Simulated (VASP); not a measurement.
# Gap, carriers and strain in Ta2PdSe6 (C2/m), part 3 of 3

Aim: the gap of Ta2PdSe6, the masses at its band edges and their response to strain. The start is a computed cell from the Materials Project.

VASP 6.6.1, plane waves and PAW; the level of theory is named at each step.

So far. Step 3 (Bands on a dense mesh): At -3.3 GPa the cell is away from the equilibrium volume of this level: left free, it would shrink.

### Step 4. Bands with spin-orbit coupling

This step: LDA, spin-orbit coupling; plane waves and PAW (Ta_pv, Pd, Se) (VASP 6.6.1).

Spin-orbit coupling can split and shift the band edges, more so for heavy elements, so the bands are solved again with spinors.

INCAR

```
SYSTEM = Ta2PdSe6
PREC = Accurate
ENCUT = 400
EDIFF = 1E-06
NELM = 100
ISMEAR = 0
SIGMA = 0.02
LREAL = .FALSE.
ALGO = Normal
GGA = CA
LNONCOLLINEAR = .TRUE.
MAGMOM = 0 0 0 0 0 0 0 0 0 0 0 0 0 0 0 0 0 0 0 0 0 0 0 0 0 0 0
NBANDS = 86
GGA_COMPAT = .FALSE.
LASPH = .TRUE.
LSORBIT = .TRUE.
LMAXMIX = 4
LORBIT = 11
LWAVE = .FALSE.
LCHARG = .FALSE.
KPAR = 8
ISIF = 2
```

POSCAR

```
Ta2PdSe6
1.0
    6.5689680000     -1.6998340000      0.0000000000
    6.5689680000      1.6998340000      0.0000000000
   -5.0943160000      0.0000000000      9.4678490000
Ta Pd Se
2 1 6
Direct
    0.6773901196      0.6773901196      0.2895620283
    0.3226098804      0.3226098804      0.7104379717
    0.0000000000      0.0000000000      0.0000000000
    0.2112206589      0.2112206589      0.1307840231
    0.7887793411      0.7887793411      0.8692159769
    0.6676103896      0.6676103896      0.5381138066
    0.0111043825      0.0111043825      0.2343583461
    0.9888956175      0.9888956175      0.7656416539
    0.3323896104      0.3323896104      0.4618861934
```

KPOINTS

```
Automatic mesh
0
Gamma
8 8 4
0 0 0
```

KPOINTS_OPT

```
Line mode
16
Line-mode
Reciprocal
  0.00000000   0.00000000   0.50000000 X
  0.00000000   0.00000000   0.00000000 GAMMA

  0.00000000   0.00000000   0.00000000 GAMMA
  0.00000000  -0.50000000   0.00000000 Y

  0.00000000  -0.50000000   0.50000000 L
  0.00000000   0.00000000   0.00000000 GAMMA

  0.00000000   0.00000000   0.00000000 GAMMA
  0.50000000   0.50000000  -0.50000000 Z

  0.50000000   0.50000000   0.00000000 N
  0.00000000   0.00000000   0.00000000 GAMMA

  0.00000000   0.00000000   0.00000000 GAMMA
  0.50000000   0.00000000  -0.50000000 M

  0.50000000   0.00000000   0.00000000 R
  0.00000000   0.00000000   0.00000000 GAMMA
```

PAW data sets: Ta_pv, Pd and Se (LDA family, release 64).

Launch:

```sh
$ mpirun -np 8 vasp_ncl
```

The program printed:

```text
[... set-up lines as in an earlier step ...]
 entering main loop
       N       E                     dE             d eps       ncg     rms          rms(c)
DAV:   1     0.440784410517E+03    0.44078E+03   -0.27810E+04 14744   0.116E+03
DAV:   2    -0.307600043141E+02   -0.47154E+03   -0.45475E+03 15916   0.288E+02
DAV:   3    -0.668558162377E+02   -0.36096E+02   -0.35289E+02 15840   0.744E+01
DAV:   4    -0.679863616585E+02   -0.11305E+01   -0.11194E+01 16816   0.130E+01
DAV:   5    -0.680173592893E+02   -0.30998E-01   -0.30929E-01 16808   0.203E+00    0.241E+01
DAV:   6    -0.654358793211E+02    0.25815E+01   -0.15779E+01 17440   0.205E+01    0.117E+01
DAV:   7    -0.649456340932E+02    0.49025E+00   -0.45173E+00 15910   0.118E+01    0.637E+00
DAV:   8    -0.647902079658E+02    0.15543E+00   -0.54194E-01 15632   0.486E+00    0.130E+00
DAV:   9    -0.647775447534E+02    0.12663E-01   -0.10297E-01 17302   0.149E+00    0.509E-01
DAV:  10    -0.647757613399E+02    0.17834E-02   -0.11186E-02 15688   0.794E-01    0.287E-01
DAV:  11    -0.647753379683E+02    0.42337E-03   -0.49529E-03 15528   0.410E-01    0.113E-01
DAV:  12    -0.647753326466E+02    0.53218E-05   -0.48604E-04 15792   0.115E-01    0.692E-02
DAV:  13    -0.647753265920E+02    0.60546E-05   -0.81620E-05 16120   0.349E-02    0.405E-02
DAV:  14    -0.647753305668E+02   -0.39748E-05   -0.15323E-05 16624   0.207E-02    0.130E-02
DAV:  15    -0.647753295166E+02    0.10502E-05   -0.80191E-06 15792   0.169E-02    0.599E-03
DAV:  16    -0.647753296745E+02   -0.15793E-06   -0.15747E-06 11048   0.530E-03
   1 F= -.64775330E+02 E0= -.64775002E+02  d E =-.655431E-03  mag=    -0.0000    -0.0000     0.0000
 Start KPOINTS_OPT (optional k-point list driver)
k-point batch [1-78\112]
       N       E                     dE             ncg
DAV:   1     0.542763383612E+04   -0.35538E+05    14760
DAV:   2    -0.319535187681E+05   -0.37381E+05    16030
DAV:   3    -0.348565466299E+05   -0.29030E+04    16008
DAV:   4    -0.349636675613E+05   -0.10712E+03    17144
DAV:   5    -0.349667563163E+05   -0.30888E+01    17464
DAV:   6    -0.349668521616E+05   -0.95845E-01    17800
DAV:   7    -0.349668555117E+05   -0.33501E-02    18512
DAV:   8    -0.349668555958E+05   -0.84127E-04    15928
DAV:   9    -0.349668555996E+05   -0.37962E-05    11104
DAV:  10    -0.349668556001E+05   -0.41385E-06    10576
k-point batch [79-112\112]
       N       E                     dE             ncg
DAV:   1     0.219404851879E+05   -0.29564E+05     6432
DAV:   2     0.614089787028E+04   -0.15800E+05     6914
DAV:   3     0.495810509451E+04   -0.11828E+04     6904
DAV:   4     0.491704612532E+04   -0.41059E+02     7560
DAV:   5     0.491598267085E+04   -0.10635E+01     7424
DAV:   6     0.491594299300E+04   -0.39678E-01     7888
DAV:   7     0.491594180948E+04   -0.11835E-02     7952
DAV:   8     0.491594177856E+04   -0.30913E-04     6848
DAV:   9     0.491594177715E+04   -0.14162E-05     4936
DAV:  10     0.491594177699E+04   -0.15718E-06     4528
```

Run time: 13 min. Hardware: 8 MPI ranks of Intel Xeon 6975P-C (Granite Rapids), shared host; peak memory 20 GiB.

From OUTCAR (step 4):

```text
The static configuration has the point symmetry C_2h.

 Found     78 irreducible k-points:

   k-points           NKPTS =     78   k-points in BZ     NKDIM =     78   number of bands    NBANDS=     86

   NELECT =      68.0000    total number of electrons

 E-fermi :   3.6904

 k-point     1 :       0.0000    0.0000    0.0000
  band No.  band energies     occupation
    ...
     62       2.6089      1.00000
     63       3.0119      1.00000
     64       3.0119      1.00000
     65       3.6310      0.99999
     66       3.6310      0.99999
     67       3.7298      0.00262
     68       3.7298      0.00262
     69       4.1078      0.00000
     70       4.1078      0.00000
     71       5.0397      0.00000
    ...

 k-point     2 :       0.1250    0.0000   -0.0000
  band No.  band energies     occupation
    ...
     64       2.7343      1.00000
     65       3.1056      1.00000
     66       3.1056      1.00000
     67       3.5438      1.00000
     68       3.5438      1.00000
     69       4.3636      0.00000
     70       4.3636      0.00000
     71       5.1396      0.00000
     72       5.1396      0.00000
     73       5.2438      0.00000
    ...

  Total       -2.2263182     -5.3932698     -5.9092589      0.0000000      0.0000000     -0.5974674
  in kB      -16.8699130    -40.8674704    -44.7773743      0.0000000      0.0000000     -4.5273054
  external PRESSURE =     -34.1715859 kB  Pullay stress =       0.0000000 kB

 POSITION                                       TOTAL-FORCE (eV/Angst)
 -----------------------------------------------------------------------------------
      7.42439      0.00000      2.74153        -0.002759      0.000000      0.006851
      0.61923      0.00000      6.72632         0.002759      0.000000     -0.006851
      0.00000      0.00000      0.00000         0.000000      0.000000      0.000000
      2.10875      0.00000      1.23824         0.011066      0.000000     -0.014917
      5.93487      0.00000      8.22961        -0.011066      0.000000      0.014917
      6.02970      0.00000      5.09478        -0.009846      0.000000      0.004943
     -1.04801      0.00000      2.21887        -0.010420      0.000000     -0.009098
      9.09163      0.00000      7.24898         0.010420      0.000000      0.009098
      2.01392      0.00000      4.37307         0.009846      0.000000     -0.004943
 -----------------------------------------------------------------------------------
    total drift:                               -0.000000     -0.000000      0.000000

  FREE ENERGIE OF THE ION-ELECTRON SYSTEM (eV)
  ---------------------------------------------------
  free  energy   TOTEN  =       -64.7753296745 eV

  energy  without entropy=      -64.7746742440  energy(sigma->0) =      -64.77500196

 Spin-Orbit-Coupling matrix elements
 Ion:    1  E_soc:     -1.3930067
 Ion:    2  E_soc:     -1.3930067
 Ion:    3  E_soc:     -0.0667563
 Ion:    4  E_soc:     -0.0478765
 Ion:    5  E_soc:     -0.0478765
 Ion:    6  E_soc:     -0.0469394
 Ion:    7  E_soc:     -0.0482918
 Ion:    8  E_soc:     -0.0482918
 Ion:    9  E_soc:     -0.0469394

 total charge
# of ion       s       p       d       tot
------------------------------------------
    1        0.299   6.172   2.327   8.798
    2        0.299   6.172   2.327   8.798
    3        0.469   0.549   8.520   9.538
    4        1.478   2.333   0.054   3.865
    5        1.478   2.333   0.054   3.865
    6        1.478   2.330   0.048   3.856
    7        1.481   2.314   0.053   3.847
    8        1.481   2.314   0.053   3.847
    9        1.478   2.330   0.048   3.856
--------------------------------------------------
tot          9.940  26.847  13.482  50.269

 magnetization (x)
# of ion       s       p       d       tot
------------------------------------------
    1        0.000   0.000   0.000   0.000
    2        0.000   0.000   0.000   0.000
    3        0.000   0.000   0.000   0.000
    4        0.000   0.000   0.000   0.000
    5        0.000   0.000   0.000   0.000
    6        0.000   0.000   0.000   0.000
    7        0.000   0.000   0.000   0.000
    8        0.000   0.000   0.000   0.000
    9        0.000   0.000   0.000   0.000
--------------------------------------------------
tot          0.000   0.000   0.000   0.000

 magnetization (y)
# of ion       s       p       d       tot
------------------------------------------
    1       -0.000   0.000   0.000   0.000
    2       -0.000   0.000   0.000   0.000
    3        0.000  -0.000  -0.000  -0.000
    4       -0.000  -0.000   0.000  -0.000
    5       -0.000  -0.000   0.000  -0.000
    6       -0.000  -0.000   0.000  -0.000
    7       -0.000   0.000   0.000   0.000
    8       -0.000   0.000   0.000   0.000
    9       -0.000  -0.000   0.000  -0.000
--------------------------------------------------
tot          0.000  -0.000   0.000   0.000

 magnetization (z)
# of ion       s       p       d       tot
------------------------------------------
    1        0.000   0.000   0.000   0.000
    2        0.000   0.000   0.000   0.000
    3        0.000   0.000   0.000   0.000
    4        0.000   0.000   0.000   0.000
    5        0.000   0.000   0.000   0.000
    6        0.000   0.000   0.000   0.000
    7        0.000   0.000   0.000   0.000
    8        0.000   0.000   0.000   0.000
    9        0.000   0.000   0.000   0.000
--------------------------------------------------
tot          0.000   0.000   0.000   0.000

[... 7 parts as in an earlier step ...]

[... 5 further parts left out ...]
```

Numbers from this step:

```yaml
scf_cycles: 16
bands: 86
irreducible_k_points: 78
free_energy_toten: -64.7753 eV
energy_at_zero_smearing: -64.7750 eV
fermi_energy: 3.690 eV
pressure: -3.417 GPa
```

The spin moment in the PAW sphere vanishes on all atoms.

On-site spin-orbit energy by atom:

```tsv
atom	on-site spin-orbit energy (eV)
Ta1	-1.39
Ta2	-1.39
Pd3	-0.07
Se4	-0.05
Se5	-0.05
Se6	-0.05
Se7	-0.05
Se8	-0.05
Se9	-0.05
```

Electronic bands along the path, in eV, zero at the Fermi level; # counts the bands kept:

```tsv
point	#41	#42	#43	#44	#45	#46	#47	#48
X	-0.64	-0.64	0.38	0.38	0.40	0.40	0.70	0.70
0.47 of the way	-0.29	-0.29	0.15	0.15	0.60	0.60	0.93	0.93
Γ	-0.06	-0.06	0.04	0.04	0.42	0.42	1.35	1.35
0.47 of the way	-0.87	-0.87	-0.16	-0.16	0.94	0.94	1.61	1.61
Y	-0.92	-0.92	-0.64	-0.64	-0.04	-0.04	1.20	1.20
jump to L	-0.84	-0.84	-0.62	-0.62	0.02	0.02	1.22	1.22
0.47 of the way	-0.97	-0.97	-0.19	-0.19	1.06	1.06	1.63	1.63
Γ	-0.06	-0.06	0.04	0.04	0.42	0.42	1.35	1.35
0.47 of the way	-0.10	-0.10	0.01	0.01	0.39	0.39	1.05	1.05
Z	-0.09	-0.09	0.11	0.11	0.35	0.35	0.68	0.68
jump to N	-0.65	-0.65	0.35	0.35	0.36	0.36	0.64	0.64
0.53 of the way	-0.29	-0.29	0.00	0.00	0.55	0.55	0.91	0.91
Γ	-0.06	-0.06	0.04	0.04	0.42	0.42	1.35	1.35
0.47 of the way	-0.90	-0.90	-0.16	-0.16	0.98	0.98	1.55	1.55
M	-0.84	-0.84	-0.62	-0.62	0.02	0.02	1.22	1.22
jump to R	-0.92	-0.92	-0.64	-0.64	-0.04	-0.04	1.20	1.20
0.53 of the way	-0.87	-0.87	-0.16	-0.16	0.94	0.94	1.61	1.61
Γ	-0.06	-0.06	0.04	0.04	0.42	0.42	1.35	1.35
```

Of the projections kept (Ta, Pd, Se), the largest for each band there; the rest of the weight can lie on other orbitals:

```tsv
point	#41	#42	#43	#44	#45	#46	#47	#48
X	Se 0.86	Se 0.86	Ta 0.41	Ta 0.41	Ta 0.67	Ta 0.67	Se 0.82	Se 0.82
Γ	Ta 0.46	Ta 0.46	Se 0.48	Se 0.48	Se 0.88	Se 0.88	Se 0.54	Se 0.54
Y	Se 0.77	Se 0.77	Pd 0.79	Pd 0.79	Ta 0.77	Ta 0.77	Ta 0.53	Ta 0.53
L	Se 0.77	Se 0.77	Pd 0.77	Pd 0.77	Ta 0.72	Ta 0.72	Ta 0.63	Ta 0.63
Γ	Ta 0.46	Ta 0.46	Se 0.48	Se 0.48	Se 0.88	Se 0.88	Se 0.54	Se 0.54
Z	Se 0.58	Se 0.58	Ta 0.43	Ta 0.43	Se 0.84	Se 0.84	Ta 0.53	Ta 0.53
```

### Step 5. Outcome

| Item | Value |
| --- | --- |
| gap, LDA | none |
| gap with spin-orbit coupling | none |

**Reading.** At this level the bands overlap or touch. Masses were not obtained, since there is no gap at this level. The strain response was not obtained, since there is no gap at this level.

[Lines on the potential files, build, host, timing and source positions are cut from VASP's logs without a mark.]

[Logs are printed without paths, hosts, clocks, repeated set-up lines and the standing remarks that a program may print on its own settings, such as how far it seeks lower states.]

[Hosts, paths, dates, database ids (printed as entryN), source tags and the programs' standing remarks are cut or masked in the printed files.]

[In band tables of VASP the shares of atoms and orbitals are scaled to a sum of 1 inside the atoms' spheres.]

[Gaps and slopes under strain along one axis are those of the sampled path and mesh points; where strain splits equal valleys, another of them can be the edge.]
